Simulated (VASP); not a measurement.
# LaAs (Fm-3m) in VASP: a series of runs, part 2 of 3

VASP 6.6.1. Earlier steps stand in the parts before.

## 3. Single point, r2SCAN

This run uses another cell than the first one, of 30.54 Å³/atom.

POSCAR reads:

```
LaAs
1.0
    0.0000000000      3.1259269954      3.1259269954
    3.1259269954      0.0000000000      3.1259269954
    3.1259269954      3.1259269954      0.0000000000
La As
1 1
Direct
    0.5000000000      0.5000000000      0.5000000000
    0.0000000000      0.0000000000      0.0000000000
```

INCAR.step1 reads:

```
SYSTEM = LaAs
PREC = Accurate
ENCUT = 520
ISMEAR = -1
SIGMA = 0.15
LREAL = .FALSE.
LASPH = .TRUE.
NELM = 100
NBANDS = 15
GGA = PE
ALGO = Normal
EDIFF = 1E-4
LWAVE = .TRUE.
LCHARG = .FALSE.
```

INCAR.step2 reads:

```
SYSTEM = LaAs
PREC = Accurate
ENCUT = 520
EDIFF = 1E-6
ISMEAR = -1
SIGMA = 0.15
LREAL = .FALSE.
LASPH = .TRUE.
NELM = 100
ALGO = Normal
ISIF = 2
LWAVE = .FALSE.
LCHARG = .FALSE.
METAGGA = R2SCAN
LMIXTAU = .TRUE.
NBANDS = 15
ISTART = 1
```

KPOINTS reads:

```
Automatic mesh
0
G
  8 8 8
  0 0 0
```

Potentials or basis: VASP PAW PBE potentials, release 64 (La, As).

On the command line:

```bash
> cat potpaw_PBE.64/La/POTCAR potpaw_PBE.64/As/POTCAR > POTCAR
> cp INCAR.step1 INCAR
> mpirun -np 1 vasp_std > vasp.out
> cp INCAR.step2 INCAR
> mpirun -np 1 vasp_std > vasp.out
```

OUTCAR:

```text
SYSTEM = LaAs
   PREC = Accurate
   ENCUT = 520
   EDIFF = 1E-6
   ISMEAR = -1
   LREAL = .FALSE.
   LASPH = .TRUE.
   NELM = 100
   ISIF = 2
   METAGGA = R2SCAN
   ISTART = 1

 ion  position               nearest neighbor table
   1  0.500  0.500  0.500-   2 3.13   2 3.13   2 3.13   2 3.13   2 3.13   2 3.13
   2  0.000  0.000  0.000-   1 3.13   1 3.13   1 3.13   1 3.13   1 3.13   1 3.13

  LATTYP: Found a face centered cubic cell.
 ALAT       =     6.2518539908

  Lattice vectors:

 A1 = (   0.0000000000,   3.1259269954,   3.1259269954)
 A2 = (   3.1259269954,   0.0000000000,   3.1259269954)
 A3 = (   3.1259269954,   3.1259269954,   0.0000000000)

Analysis of symmetry for initial positions (statically):
=====================================================================
 Subroutine PRICEL returns:
 Original cell was already a primitive cell.

 Routine SETGRP: Setting up the symmetry group for a
 face centered cubic supercell.

 Subroutine GETGRP returns: Found 48 space group operations
 (whereof 48 operations were pure point group operations)
 out of a pool of 48 trial point group operations.

The static configuration has the point symmetry O_h .

Analysis of symmetry for dynamics (positions and initial velocities):
=====================================================================
 Subroutine PRICEL returns:
 Original cell was already a primitive cell.

 Routine SETGRP: Setting up the symmetry group for a
 face centered cubic supercell.

 Subroutine GETGRP returns: Found 48 space group operations
 (whereof 48 operations were pure point group operations)
 out of a pool of 48 trial point group operations.

The dynamic configuration has the point symmetry O_h .

 Subroutine INISYM returns: Found 48 space group operations
 (whereof 48 operations are pure point group operations),
 and found     1 'primitive' translations

----------------------------------------------------------------------------------------

                                     Primitive cell

  volume of cell :      61.0895

  direct lattice vectors                    reciprocal lattice vectors
     0.000000000  3.125926995  3.125926995    -0.159952552  0.159952552  0.159952552
     3.125926995  0.000000000  3.125926995     0.159952552 -0.159952552  0.159952552
     3.125926995  3.125926995  0.000000000     0.159952552  0.159952552 -0.159952552

  length of vectors
     4.420728352  4.420728352  4.420728352     0.277045947  0.277045947  0.277045947

  position of ions in fractional coordinates (direct lattice)
     0.500000000  0.500000000  0.500000000
     0.000000000  0.000000000  0.000000000

  ion indices of the primitive-cell ions
   primitive index   ion index
                 1           1
                 2           2

----------------------------------------------------------------------------------------

 KPOINTS: Automatic mesh

Automatic generation of k-mesh.
 Grid dimensions read from file:
 generate k-points for:    8    8    8

 Generating k-lattice:

  Cartesian coordinates                     Fractional coordinates (reciprocal lattice)
[... 41 lines left out ...]
 [... further k-points ...]
   k-points           NKPTS =     29   k-points in BZ     NKDIM =     29   number of bands    NBANDS=     15
   number of dos      NEDOS =    301   number of ions     NIONS =      2
   total plane-waves  NPLWV =  46656
   dimension x,y,z NGX =    36 NGY =   36 NGZ =   36
   dimension x,y,z NGXF=    72 NGYF=   72 NGZF=   72
   ions per type =               1   1
   NGX,Y,Z   is equivalent  to a cutoff of  13.54, 13.54, 13.54 a.u.
   NGXF,Y,Z  is equivalent  to a cutoff of  27.08, 27.08, 27.08 a.u.
 SYSTEM =  LaAs
   PREC   = accura    normal or accurate (medium, high low for compatibility)
   ISTART =      1    job   : 0-new  1-cont  2-samecut
   ICHARG =      0    charge: 1-file 2-atom 10-const
   ISPIN  =      1    spin polarized calculation?
   LNONCOLLINEAR =      F non collinear calculations
   LSORBIT =      F    spin-orbit coupling
   LASPH  =      T    aspherical Exc in radial PAW
   ENCUT  =  520.0 eV  38.22 Ry    6.18 a.u.   8.22  8.22  8.22*2*pi/ulx,y,z
   NELM   =    100;   NELMIN=  2; NELMDL=  0     # of ELM steps
   EDIFF  = 0.1E-05   stopping-criterion for ELM
   LREAL  =      F    real-space projection
   EDIFFG = 0.1E-04   stopping-criterion for IOM
   NSW    =      0    number of steps for IOM
   IBRION =     -1    ionic relax: 0-MD 1-quasi-New 2-CG
   NFREE  =      0    steps in history (QN), initial steepest desc. (CG)
   ISIF   =      2    stress and relaxation
   ISYM   =      2    0-nonsym 1-usesym 2-fastsym
   POTIM  = 0.5000    time-step for ionic-motion
   TEBEG  =    0.0;   TEEND  =   0.0 temperature during run
   PSTRESS=    0.0 pullay stress
   NELECT =      16.0000    total number of electrons
   NUPDOWN=      -1.0000    fix difference up-down
   EMIN   =  10.00;   EMAX   =-10.00  energy-range for DOS
   EFERMI =   0.00;   METHOD = LEGACY
   ISMEAR =    -1;   SIGMA  =   0.15  broadening in eV -4-tet -1-fermi 0-gaus
   EFERMI_NEDOS =   21; number of points for ismear=-14 and -15
   IALGO  =     38    algorithm
   IMIX   =      4    mixing-type and parameters
     AMIX     =   0.40;   BMIX     =  1.00
     AMIX_MAG =   1.60;   BMIX_MAG =  1.00
  volume/ion in A,a.u.               =      30.54       206.13
  Fermi-wavevector in a.u.,A,eV,Ry     =   1.047432  1.979360 14.927150  1.097115
  Thomas-Fermi vector in A             =   2.182312
   LORBIT       =      0    0 simple, 1 ext, 2 COOP (PROOUT), +10 PAW based schemes
   METAGGA = R2SCAN    functional components
   LHFCALC =     F    Hartree Fock is set to
   AEXX    =    0.0000 exact exchange contribution
   IVDW    =     0    specifies the selected vdW correction
   LEPSILON=     F    determine dielectric tensor
   LRPA    =     F    only Hartree local field effects (RPA)
 non-spin polarized calculation
  energy-cutoff  :      520.00
  volume of cell :       61.09
 maximum number of plane-waves:      1676
 NGX is ok and might be reduce to    36
   NGX = 17   NGY = 17   NGZ = 17

 number of electron      16.0000000 magnetization

 Free energy of the ion-electron system (eV)
  ---------------------------------------------------
  ext. energy  EPLUGINS =         0.00000000
  ---------------------------------------------------
  free energy    TOTEN  =       -48.14318148 eV

  energy without entropy =      -48.12812028  energy(sigma->0) =      -48.13565088

 E-fermi :   5.7289     XC(G=0):  -9.8771

 val. band max:        5.7208075652   @ k =   0.5000   0.5000   0.0000
 cond. band min:       5.8918108311   @ k =   0.3750   0.3750   0.0000
 fundamental gap:      0.1710032659
 Fermi energy:         5.7289401158

 k-point     1 :       0.0000    0.0000    0.0000
  band No.  band energies     occupation
      1     -27.8359      2.00000
      2     -10.9566      2.00000
      3     -10.9566      2.00000
      4     -10.9566      2.00000
      5      -4.6353      2.00000
      6       5.5908      1.43039
      7       5.5908      1.43036
      8       5.5908      1.43036
      9       7.4404      0.00002
     10       7.4404      0.00002
     11       7.4404      0.00002
     12       8.2101      0.00000
     13       8.2101      0.00000
     14       8.2189      0.00000
[... 401 lines left out ...]
      2     -11.3619      2.00000
      3     -11.0918      2.00000
      4     -11.0239      2.00000
      5      -3.7128      2.00000
      6       3.0284      2.00000
      7       4.0713      1.99997
      8       4.0802      1.99997
      9       7.9628      0.00000
     10       8.1237      0.00000
     11       8.4017      0.00000
     12       8.5166      0.00000
     13       8.5641      0.00000
     14       8.6216      0.00000
     15       8.6690      0.00000

 [... further k-points ...]

------------------------ aborting loop because EDIFF is reached ----------------------------------------

  FORCE on cell =-STRESS in cart. coord.  units (eV):
  Direction    XX          YY          ZZ          XY          YZ          ZX
  --------------------------------------------------------------------------------------
  -------------------------------------------------------------------------------------
  Total       -0.6951954     -0.6951954     -0.6951954      0.0000000     -0.0000000     -0.0000000
  in kB      -18.2326996    -18.2326996    -18.2326996      0.0000000     -0.0000000     -0.0000000
  external PRESSURE =     -18.2326996 kB  Pullay stress =       0.0000000 kB

 VOLUME and BASIS-vectors are now :
 -----------------------------------------------------------------------------
  energy-cutoff  :      520.00
  volume of cell :       61.09
      direct lattice vectors                 reciprocal lattice vectors
     0.000000000  3.125926995  3.125926995    -0.159952552  0.159952552  0.159952552
     3.125926995  0.000000000  3.125926995     0.159952552 -0.159952552  0.159952552
     3.125926995  3.125926995  0.000000000     0.159952552  0.159952552 -0.159952552

 POSITION                                       TOTAL-FORCE (eV/Angst)
 -----------------------------------------------------------------------------------
      3.12593      3.12593      3.12593        -0.000000      0.000000      0.000000
      0.00000      0.00000      0.00000         0.000000     -0.000000     -0.000000
 -----------------------------------------------------------------------------------
    total drift:                                0.000000      0.000000     -0.000000

  FREE ENERGIE OF THE ION-ELECTRON SYSTEM (eV)
  ---------------------------------------------------
  free  energy   TOTEN  =       -48.1431814767 eV

  energy  without entropy=      -48.1281202785  energy(sigma->0) =      -48.13565088
```

OUTCAR.step1:

```text
SYSTEM = LaAs
   PREC = Accurate
   ENCUT = 520
   ISMEAR = -1
   LREAL = .FALSE.
   LASPH = .TRUE.
[... 653 lines left out ...]
      3.12593      3.12593      3.12593        -0.000000      0.000000     -0.000000
      0.00000      0.00000      0.00000         0.000000     -0.000000      0.000000
 -----------------------------------------------------------------------------------
    total drift:                                0.000000      0.000000      0.000000

  FREE ENERGIE OF THE ION-ELECTRON SYSTEM (eV)
  ---------------------------------------------------
  free  energy   TOTEN  =       -12.7021401075 eV

  energy  without entropy=      -12.6774988044  energy(sigma->0) =      -12.68981946
```

It took 5.2 min on 1 thread of Intel Xeon 8259CL, shared host; peak memory 0.24 GiB.

Results:

```
Free energy            : -48.1432 eV
Pressure               : -1.8 GPa
Band gap on the k mesh : 0.13 eV (least direct gap 0.49 eV)
```

Caveat: semilocal functionals underestimate gaps, and a narrow one can read as zero; the PAW data sets were made with another functional, which shifts forces and pressure a little; spin-orbit coupling is left out, which moves the levels of the heavy elements. A k mesh can miss the band edges.

(Part 2 of 3 ends here.)

The gap in the log of VASP goes by the Fermi energy; the results here count the filled bands.